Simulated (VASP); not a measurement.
# MgS: convergence, self-consistent run

MgS, P1 (no. 1), 32 atoms in the cell. PBEsol; PAW potentials S, Mg (PBE set). VASP 6.6.1.

Wanted: energy within 0.5 meV/atom; forces within 0.003 eV/Å.

What the run is for: forces in a large cell; Accuracy asked: tight; Cell repeated: 2 × 2 × 2.

POSCAR:
```
MgS
1.0
    8.0692448136      0.0000000000      0.0000000000
   -4.0346224068      6.9881709980      0.0000000000
    0.0000000000      0.0000000000     12.8645883600
S Mg
16 16
Direct
    0.3337770000      0.1660250000      0.4451990000
    0.3375250000      0.1721400000      0.9409790000
    0.3347160000      0.6664540000      0.4391690000
    0.3351920000      0.6734110000      0.9391550000
    0.8354060000      0.1683330000      0.4363640000
    0.8375580000      0.1715010000      0.9378920000
    0.8304890000      0.6600630000      0.4446230000
    0.8339930000      0.6632540000      0.9417000000
    0.1604170000      0.3315240000      0.1902270000
    0.1682290000      0.3280280000      0.6883150000
    0.1619130000      0.8314070000      0.1902330000
    0.1665130000      0.8323170000      0.6888170000
    0.6661660000      0.3311500000      0.1889750000
    0.6708510000      0.3371720000      0.6902300000
    0.6700390000      0.8344950000      0.1876650000
[... 4 lines left out ...]
    0.1671670000      0.8367040000      0.9979990000
    0.6714330000      0.3333230000      0.4947310000
    0.6723300000      0.3365400000      0.9968480000
    0.6653470000      0.8350140000      0.5017770000
    0.6742800000      0.8329680000      0.9987970000
    0.3354500000      0.1718750000      0.2508030000
    0.3275030000      0.1620510000      0.7514880000
    0.3354930000      0.6684300000      0.2469000000
    0.3364200000      0.6628500000      0.7474620000
    0.8368740000      0.1743030000      0.2509900000
    0.8345050000      0.1679920000      0.7497820000
    0.8330890000      0.6631720000      0.2488340000
    0.8331830000      0.6680400000      0.7464210000
```

The series start from Plane-wave cutoff (eV): 300; Projection operators (LREAL): Auto, ROPT -0.00025; Precision mode (PREC): Normal; Parallel layout: defaults; Electronic algorithm: ALGO=Normal; Data layout and linear algebra: defaults. Each series keeps the choices made before it, and each single choice may use up half of a tolerance.

## Plane-wave cutoff (eV)

| Plane-wave cutoff (eV) | Energy less reference (meV/atom) | Forces, largest deviation (eV/Å) | SCF iterations | Time (s) |
|---|---|---|---|---|
| 230 | 11.26 | 0.0092 | 15 | 20 |
| 260 | 2.72 | 0.0082 | 16 | 20 |
| 300 | 0.91 | 0.0040 | 16 | 31 |
| 340 | 0.15 | 0.0109 | 16 | 24 |
| 420 (reference) | 0.00 | 0.0000 | 16 | 33 |

Chosen: 420; the next looser run is off by more than half of the tolerance, so convergence isn't shown beyond this value.

## Projection operators (LREAL)

| Projection operators (LREAL) | Energy less reference (meV/atom) | Forces, largest deviation (eV/Å) | SCF iterations | Time (s) |
|---|---|---|---|---|
| Auto, ROPT -0.005 | -4.39 | 0.3530 | 16 | 28 |
| Auto, ROPT -0.002 | -0.88 | 0.0983 | 16 | 28 |
| Auto, ROPT -0.001 | 0.35 | 0.0177 | 16 | 29 |
| Auto, ROPT -0.0005 | 0.13 | 0.0175 | 16 | 46 |
| Auto, ROPT -0.00025 | -0.30 | 0.0036 | 16 | 33 |
| Auto, ROPT -0.0001 | -0.29 | 0.0007 | 16 | 43 |
| False (reference) | 0.00 | 0.0000 | 16 | 70 |

Chosen: False; the one before it in the list is off by more than half of the tolerance.

## Precision mode (PREC)

| Precision mode (PREC) | Energy less reference (meV/atom) | Forces, largest deviation (eV/Å) | SCF iterations | Time (s) |
|---|---|---|---|---|
| SingleN | -0.65 | 0.0128 | 16 | 55 |
| Normal | 0.01 | 0.0007 | 16 | 70 |
| Accurate (reference) | 0.00 | 0.0000 | 16 | 84 |

Chosen: Normal, the loosest value from which every tighter one stays within half of the tolerance.

## Parallel layout

| Parallel layout | Energy less reference (meV/atom) | Forces, largest deviation (eV/Å) | SCF iterations | Time (s) |
|---|---|---|---|---|
| defaults | 0.00 | 0.0000 | 16 | 70 |
| NCORE=2 | 0.00 | 0.0001 | 16 | 41 |
| NCORE=4 | 0.00 | 0.0001 | 16 | 37 |
| NCORE=8 | 0.00 | 0.0002 | 16 | 37 |
| KPAR=2 | 0.00 | 0.0001 | 16 | 50 |
| KPAR=2 NCORE=2 | 0.00 | 0.0001 | 16 | 40 |
| NPAR=2 | 0.00 | 0.0001 | 16 | 38 |

Chosen: NCORE=4, the fastest of those that stay within half of the tolerance.

## Electronic algorithm

| Electronic algorithm | Energy less reference (meV/atom) | Forces, largest deviation (eV/Å) | SCF iterations | Time (s) |
|---|---|---|---|---|
| ALGO=Normal | 0.00 | 0.0000 | 16 | 37 |
| ALGO=Fast | 0.00 | 0.0004 | 18 | 37 |
| ALGO=VeryFast | 0.00 | 0.0003 | 24 | 34 |
| ALGO=All ISEARCH=1 | 0.00 | 0.0039 | 17 | 29 |

Chosen: ALGO=Normal; no other choice that stays within half of the tolerance saves 30 % of the time.

## Data layout and linear algebra

| Data layout and linear algebra | Energy less reference (meV/atom) | Forces, largest deviation (eV/Å) | SCF iterations | Time (s) |
|---|---|---|---|---|
| defaults | 0.00 | 0.0000 | 16 | 37 |
| LPLANE=False | 0.00 | 0.0000 | 16 | 34 |
| LSCALAPACK=False | 0.00 | 0.0000 | 16 | 30 |
| LSCALU=True | 0.00 | 0.0000 | 16 | 30 |

Chosen: defaults.

## All choices together

| Input | Energy less reference (meV/atom) | Forces, largest deviation (eV/Å) | Time (s) |
|---|---|---|---|
| the program's defaults (naive) | 2.07 | 0.0243 | 20 |
| chosen settings | 0.01 | 0.0007 | 37 |
| reference settings throughout | 0.00 | 0.0000 | 84 |

The chosen settings stay within the tolerance of the reference run, but the reference itself isn't shown to be converged in: Plane-wave cutoff (eV).

## The input

INCAR:
```
SYSTEM = MgS
  ALGO = Normal
  EDIFF = 1E-6
  EFERMI = MIDGAP
  ENCUT = 420
  GGA = PS
  GGA_COMPAT = .FALSE.
  ISIF = 2
  ISMEAR = 0
  ISYM = 0
  LASPH = .TRUE.
  LCHARG = .FALSE.
  LREAL = .FALSE.
  LWAVE = .FALSE.
  NCORE = 4
  NELM = 120
  PREC = Normal
  SIGMA = 0.03
```

KPOINTS:
```
k-points
0
Gamma
  2 2 1
```

Commands:
```
cat potpaw_PBE.64/S/POTCAR potpaw_PBE.64/Mg/POTCAR > POTCAR
mpirun -np 8 vasp_std > vasp.out
```

Limits: Only the k mesh 2 × 2 × 1 was run, so its error is untested.

The chosen input took VASP 6.6.1 37 s on 8 cores (Intel Xeon Platinum 8259CL @ 2.50GHz (Skylake/Cascade Lake)), a shared host.

## An input that fails: Gamma-only program on a mesh of k points

VASP's message: You are using the Gamma-point-only version with more than one k-point or some other non-Gamma k-point.

k mesh: 2 × 2 × 1 becomes 2 × 2 × 2.

Changes against the starting input:
```
- NELM = 120
+ NELM = 99
- vasp_std
+ vasp_gam
(KPOINTS)
-k-points
+Automatic mesh
-  2 2 1
+  2 2 2
+  0 0 0
```
